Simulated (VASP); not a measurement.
# FeRu (P-6m2) in VASP: single point with PBEsol

Aim: the single point of FeRu with PBEsol.

All numbers are computed with VASP 6.6.1; they aren't measurements. Logs are shortened: lines on timing, memory, paths and dates and some standing lists are left out, and cuts for length are marked.

**1. The crystal as given**

The structure is hexagonal, space group P-6m2 (No. 187). Conventional cell: a = 2.643 Å, b = 2.643 Å, c = 4.070 Å, α = 90.00°, β = 90.00°, γ = 120.00°. Fe (site symmetry -6m2) is surrounded by 6 Ru at 2.54 Å and 6 Fe at 2.64 Å. Ru (site symmetry -6m2) has 6 Fe at 2.54 Å and 6 Ru at 2.64 Å as nearest neighbours.

The cell comes from a database or a generator and needn't be the stable form of this composition.

**2. Single point, PBEsol**

Contents of INCAR:

```
PREC = Accurate ; ENCUT = 520
EDIFF = 1E-6 ; ISMEAR = 0
SIGMA = 0.15 ; LREAL = F
LASPH = T ; NELM = 60
ALGO = Fast ; ISIF = 2
LWAVE = F ; LCHARG = F
GGA = PS ; NBANDS = 18
```

Contents of KPOINTS:

```
Automatic mesh
0
Gamma
  21 21 12
```

Contents of POSCAR:

```
FeRu
1.0
    2.6428014205      0.0000000000      0.0000000000
   -1.3214007102      2.2887331673      0.0000000000
    0.0000000000      0.0000000000      4.0702270000
Fe Ru
1 1
Direct
    0.0000000000      0.0000000000      0.5000000000
    0.6666666667      0.3333333333      0.0000000000
```

Potentials or basis: VASP PAW PBE potentials, release 64 (Fe, Ru_pv).

On the command line:

```bash
$ cat potpaw_PBE.64/Fe/POTCAR potpaw_PBE.64/Ru_pv/POTCAR > POTCAR
$ mpirun -np 1 vasp_std > vasp.out
```

OUTCAR:

```text
PREC = Accurate
   ENCUT = 520
   EDIFF = 1E-6
   ISMEAR = 0
   LREAL = F
   LASPH = T
   NELM = 60
   ISIF = 2
   GGA = PS

 ion  position               nearest neighbor table
   1  0.000  0.000  0.500-   2 2.54   2 2.54   2 2.54   2 2.54   2 2.54   2 2.54
   2  0.667  0.333  0.000-   1 2.54   1 2.54   1 2.54   1 2.54   1 2.54   1 2.54

  LATTYP: Found a hexagonal cell.
 ALAT       =     2.6428014205
 C/A-ratio  =     1.5401183640

  Lattice vectors:

 A1 = (   2.6428014205,   0.0000000000,   0.0000000000)
 A2 = (  -1.3214007102,   2.2887331673,   0.0000000000)
 A3 = (   0.0000000000,   0.0000000000,   4.0702270000)

Analysis of symmetry for initial positions (statically):
=====================================================================
 Subroutine PRICEL returns:
 Original cell was already a primitive cell.

 Routine SETGRP: Setting up the symmetry group for a
 hexagonal supercell.

 Subroutine GETGRP returns: Found 12 space group operations
 (whereof 12 operations were pure point group operations)
 out of a pool of 24 trial point group operations.

The static configuration has the point symmetry D_3h.

Analysis of symmetry for dynamics (positions and initial velocities):
=====================================================================
 Subroutine PRICEL returns:
 Original cell was already a primitive cell.

 Routine SETGRP: Setting up the symmetry group for a
 hexagonal supercell.

 Subroutine GETGRP returns: Found 12 space group operations
 (whereof 12 operations were pure point group operations)
 out of a pool of 24 trial point group operations.

The dynamic configuration has the point symmetry D_3h.

 Subroutine INISYM returns: Found 12 space group operations
 (whereof 12 operations are pure point group operations),
 and found     1 'primitive' translations

----------------------------------------------------------------------------------------

                                     Primitive cell

  volume of cell :      24.6194

  direct lattice vectors                    reciprocal lattice vectors
     2.642801421  0.000000000  0.000000000     0.378386356  0.218461465  0.000000000
    -1.321400710  2.288733167  0.000000000     0.000000000  0.436922929  0.000000000
     0.000000000  0.000000000  4.070227000     0.000000000  0.000000000  0.245686543

  length of vectors
     2.642801421  2.642801420  4.070227000     0.436922929  0.436922929  0.245686543

  position of ions in fractional coordinates (direct lattice)
     0.000000000  0.000000000  0.500000000
     0.666666667  0.333333333  0.000000000

  ion indices of the primitive-cell ions
   primitive index   ion index
                 1           1
                 2           2

----------------------------------------------------------------------------------------

 KPOINTS: Automatic mesh

Automatic generation of k-mesh.
 Grid dimensions read from file:
 generate k-points for:   21   21   12

 Generating k-lattice:

  Cartesian coordinates                     Fractional coordinates (reciprocal lattice)
     0.018018398  0.010402927  0.000000000     0.047619048  0.000000000  0.000000000
     0.000000000  0.020805854  0.000000000     0.000000000  0.047619048  0.000000000
     0.000000000  0.000000000  0.020473879     0.000000000  0.000000000  0.083333333

  Length of vectors
     0.020805854  0.020805854  0.020473879

  Shift w.r.t. Gamma in fractional coordinates (k-lattice)
     0.000000000  0.000000000  0.000000000

 Subroutine IBZKPT returns following result:
 ===========================================

 Found    336 irreducible k-points:

 Following reciprocal coordinates:
            Coordinates               Weight
  0.000000  0.000000  0.000000      1.000000
  0.047619  0.000000  0.000000      6.000000
  0.095238  0.000000  0.000000      6.000000
  0.142857  0.000000  0.000000      6.000000
  0.190476  0.000000  0.000000      6.000000
  0.238095  0.000000  0.000000      6.000000
[... 16 lines left out ...]
  0.142857  0.095238  0.000000     12.000000
  0.190476  0.095238  0.000000     12.000000
 [... further k-points ...]
   k-points           NKPTS =    336   k-points in BZ     NKDIM =    336   number of bands    NBANDS=     18
   number of dos      NEDOS =    301   number of ions     NIONS =      2
   total plane-waves  NPLWV =  12000
   dimension x,y,z NGX =    20 NGY =   20 NGZ =   30
   dimension x,y,z NGXF=    40 NGYF=   40 NGZF=   60
   ions per type =               1   1
   NGX,Y,Z   is equivalent  to a cutoff of  12.58, 12.58, 12.25 a.u.
   NGXF,Y,Z  is equivalent  to a cutoff of  25.16, 25.16, 24.51 a.u.
 SYSTEM =  unknown system
   PREC   = accura    normal or accurate (medium, high low for compatibility)
   ISTART =      0    job   : 0-new  1-cont  2-samecut
   ICHARG =      2    charge: 1-file 2-atom 10-const
   ISPIN  =      1    spin polarized calculation?
   LNONCOLLINEAR =      F non collinear calculations
   LSORBIT =      F    spin-orbit coupling
   LASPH  =      T    aspherical Exc in radial PAW
   ENCUT  =  520.0 eV  38.22 Ry    6.18 a.u.   4.91  4.91  7.57*2*pi/ulx,y,z
   NELM   =     60;   NELMIN=  2; NELMDL= -5     # of ELM steps
   EDIFF  = 0.1E-05   stopping-criterion for ELM
   LREAL  =      F    real-space projection
   EDIFFG = 0.1E-04   stopping-criterion for IOM
   NSW    =      0    number of steps for IOM
   IBRION =     -1    ionic relax: 0-MD 1-quasi-New 2-CG
   NFREE  =      0    steps in history (QN), initial steepest desc. (CG)
   ISIF   =      2    stress and relaxation
   ISYM   =      2    0-nonsym 1-usesym 2-fastsym
   POTIM  = 0.5000    time-step for ionic-motion
   TEBEG  =    0.0;   TEEND  =   0.0 temperature during run
   PSTRESS=    0.0 pullay stress
   NELECT =      22.0000    total number of electrons
   NUPDOWN=      -1.0000    fix difference up-down
   EMIN   =  10.00;   EMAX   =-10.00  energy-range for DOS
   EFERMI =   0.00;   METHOD = LEGACY
   ISMEAR =     0;   SIGMA  =   0.15  broadening in eV -4-tet -1-fermi 0-gaus
   EFERMI_NEDOS =   21; number of points for ismear=-14 and -15
   IALGO  =     68    algorithm
   IMIX   =      4    mixing-type and parameters
     AMIX     =   0.40;   BMIX     =  1.00
     AMIX_MAG =   1.60;   BMIX_MAG =  1.00
  volume/ion in A,a.u.               =      12.31        83.07
  Fermi-wavevector in a.u.,A,eV,Ry     =   1.576847  2.979809 33.830167  2.486447
  Thomas-Fermi vector in A             =   2.677619
   LORBIT       =      0    0 simple, 1 ext, 2 COOP (PROOUT), +10 PAW based schemes
   GGA     = PS    functional components
   LHFCALC =     F    Hartree Fock is set to
   AEXX    =    0.0000 exact exchange contribution
   IVDW    =     0    specifies the selected vdW correction
   LEPSILON=     F    determine dielectric tensor
   LRPA    =     F    only Hartree local field effects (RPA)
 non-spin polarized calculation
 RMM-DIIS sequential band-by-band and
 Gauss-broadening in eV      SIGMA  =   0.15
  energy-cutoff  :      520.00
  volume of cell :       24.62
 maximum number of plane-waves:       691
 NGX is ok and might be reduce to    20
   NGX =  9   NGY =  9   NGZ = 15

 number of electron      21.9999995 magnetization

 Free energy of the ion-electron system (eV)
  ---------------------------------------------------
  ext. energy  EPLUGINS =         0.00000000
  ---------------------------------------------------
  free energy    TOTEN  =       -18.89664109 eV

  energy without entropy =      -18.86943830  energy(sigma->0) =      -18.88303970

 E-fermi :   9.6483     XC(G=0): -13.9124

 val. band max:        9.6472568397   @ k =   0.2381   0.0476   0.1667
 cond. band min:       9.6505908392   @ k =   0.1905   0.0952   0.1667
 fundamental gap:      0.0033339995
 Fermi energy:         9.6482996156

 k-point     1 :       0.0000    0.0000    0.0000
  band No.  band energies     occupation
      1     -33.3584      2.00000
      2     -32.8626      2.00000
      3     -32.8626      2.00000
      4       1.3875      2.00000
      5       3.9706      2.00000
      6       7.2503      2.00000
[... 10 lines left out ...]
     17      19.9033      0.00000
     18      25.7076      0.00000

 k-point     2 :       0.0476    0.0000    0.0000
  band No.  band energies     occupation
      1     -33.3555      2.00000
      2     -32.8841      2.00000
      3     -32.8675      2.00000
      4       1.4691      2.00000
      5       4.0328      2.00000
      6       7.1489      2.00000
[... 10 lines left out ...]
     17      19.9032      0.00000
     18      25.8432      0.00000

 k-point     3 :       0.0952    0.0000    0.0000
  band No.  band energies     occupation
      1     -33.3470      2.00000
      2     -32.9467      2.00000
      3     -32.8819      2.00000
      4       1.7083      2.00000
      5       4.2095      2.00000
      6       6.9077      2.00000
[... 10 lines left out ...]
     17      19.9029      0.00000
     18      26.1541      0.00000

 k-point     4 :       0.1429    0.0000    0.0000
  band No.  band energies     occupation
      1     -33.3338      2.00000
      2     -33.0441      2.00000
      3     -32.9045      2.00000
      4       2.0876      2.00000
      5       4.4642      2.00000
      6       6.6294      2.00000
[... 10 lines left out ...]
     17      19.9023      0.00000
     18      26.0207      0.00000

 k-point     5 :       0.1905    0.0000    0.0000
  band No.  band energies     occupation
      1     -33.3169      2.00000
      2     -33.1666      2.00000
      3     -32.9331      2.00000
      4       2.5758      2.00000
      5       4.7093      2.00000
      6       6.4303      2.00000
[... 10 lines left out ...]
     17      19.9018      0.00000
     18      24.7062      0.00000

 k-point     6 :       0.2381    0.0000    0.0000
  band No.  band energies     occupation
      1     -33.3028      2.00000
      2     -33.2979      2.00000
      3     -32.9652      2.00000
      4       3.1212      2.00000
      5       4.8083      2.00000
      6       6.4190      2.00000
[... 10 lines left out ...]
     17      19.9005      0.00000
     18      23.0574      0.00000

 k-point     7 :       0.2857    0.0000    0.0000
  band No.  band energies     occupation
      1     -33.4403      2.00000
      2     -33.2783      2.00000
      3     -32.9978      2.00000
      4       3.6262      2.00000
      5       4.7683      2.00000
      6       5.8814      2.00000
[... 10 lines left out ...]
     17      19.9007      0.00000
     18      21.4884      0.00000

 k-point     8 :       0.3333    0.0000    0.0000
  band No.  band energies     occupation
      1     -33.5669      2.00000
      2     -33.2599      2.00000
      3     -33.0280      2.00000
      4       3.8953      2.00000
      5       4.8341      2.00000
      6       5.4371      2.00000
[... 10 lines left out ...]
     17      19.8947      0.00000
     18      20.4012      0.00000
[... 229 lines left out ...]
     17      20.2409      0.00000
     18      23.2178      0.00000

 k-point    20 :       0.4286    0.0476    0.0000
  band No.  band energies     occupation
      1     -33.7655      2.00000
      2     -33.2289      2.00000
      3     -33.0908      2.00000
      4       3.8063      2.00000
      5       4.8035      2.00000
      6       5.3778      2.00000
[... 10 lines left out ...]
     17      20.4286      0.00000
     18      22.7683      0.00000

 k-point    21 :       0.4762    0.0476    0.0000
  band No.  band energies     occupation
      1     -33.7848      2.00000
      2     -33.2260      2.00000
      3     -33.0958      2.00000
      4       3.7727      2.00000
      5       4.7464      2.00000
      6       5.4261      2.00000
[... 10 lines left out ...]
     17      20.5562      0.00000
     18      22.6047      0.00000

 k-point    22 :       0.0952    0.0952    0.0000
  band No.  band energies     occupation
      1     -33.3263      2.00000
      2     -33.0930      2.00000
      3     -32.9230      2.00000
      4       2.3090      2.00000
      5       4.6204      2.00000
      6       6.4341      2.00000
[... 10 lines left out ...]
     17      19.9047      0.00000
     18      26.0018      0.00000

 k-point    23 :       0.1429    0.0952    0.0000
  band No.  band energies     occupation
      1     -33.3102      2.00000
      2     -33.2034      2.00000
      3     -32.9567      2.00000
      4       2.7895      2.00000
      5       4.8857      2.00000
      6       6.1845      2.00000
[... 10 lines left out ...]
     17      19.9018      0.00000
     18      24.7629      0.00000

 k-point    24 :       0.1905    0.0952    0.0000
  band No.  band energies     occupation
      1     -33.3258      2.00000
      2     -33.2919      2.00000
      3     -32.9948      2.00000
      4       3.3363      2.00000
      5       5.0179      2.00000
      6       6.1267      2.00000
[... 10 lines left out ...]
     17      19.9009      0.00000
     18      23.1005      0.00000

 [... further k-points ...]

------------------------ aborting loop because EDIFF is reached ----------------------------------------

  FORCE on cell =-STRESS in cart. coord.  units (eV):
  Direction    XX          YY          ZZ          XY          YZ          ZX
  --------------------------------------------------------------------------------------
  -------------------------------------------------------------------------------------
  Total       -2.0981943     -2.0981943     -2.0348988     -0.0000000     -0.0000000      0.0000000
  in kB     -136.5456783   -136.5456783   -132.4265535     -0.0000000     -0.0000000      0.0000000
  external PRESSURE =    -135.1726367 kB  Pullay stress =       0.0000000 kB

 VOLUME and BASIS-vectors are now :
 -----------------------------------------------------------------------------
  energy-cutoff  :      520.00
  volume of cell :       24.62
      direct lattice vectors                 reciprocal lattice vectors
     2.642801421  0.000000000  0.000000000     0.378386356  0.218461465  0.000000000
    -1.321400710  2.288733167  0.000000000     0.000000000  0.436922929  0.000000000
     0.000000000  0.000000000  4.070227000     0.000000000  0.000000000  0.245686543

 POSITION                                       TOTAL-FORCE (eV/Angst)
 -----------------------------------------------------------------------------------
      0.00000      0.00000      2.03511        -0.000000      0.000000      0.000000
      1.32140      0.76291      0.00000         0.000000      0.000000      0.000000
 -----------------------------------------------------------------------------------
    total drift:                               -0.000000      0.000000      0.000000

  FREE ENERGIE OF THE ION-ELECTRON SYSTEM (eV)
  ---------------------------------------------------
  free  energy   TOTEN  =       -18.8966410889 eV

  energy  without entropy=      -18.8694383022  energy(sigma->0) =      -18.88303970
```

Run time: 67 s. Hardware: 1 thread of Intel Xeon 6975P-C (Granite Rapids), shared host; peak memory 0.26 GiB.

Results:

```
Free energy            : -18.8966 eV
Pressure               : -13.5 GPa
Band gap on the k mesh : none (metal or under the smearing width)
```

Stress tensor (GPa, compression positive):
```
-13.65   0.00   0.00
  0.00 -13.65   0.00
  0.00   0.00 -13.24
```

Caveat: the PAW data sets were made with another functional, which shifts forces and pressure a little. Spin polarisation is off, so any magnetic state and its effect on volume and gap are missing.
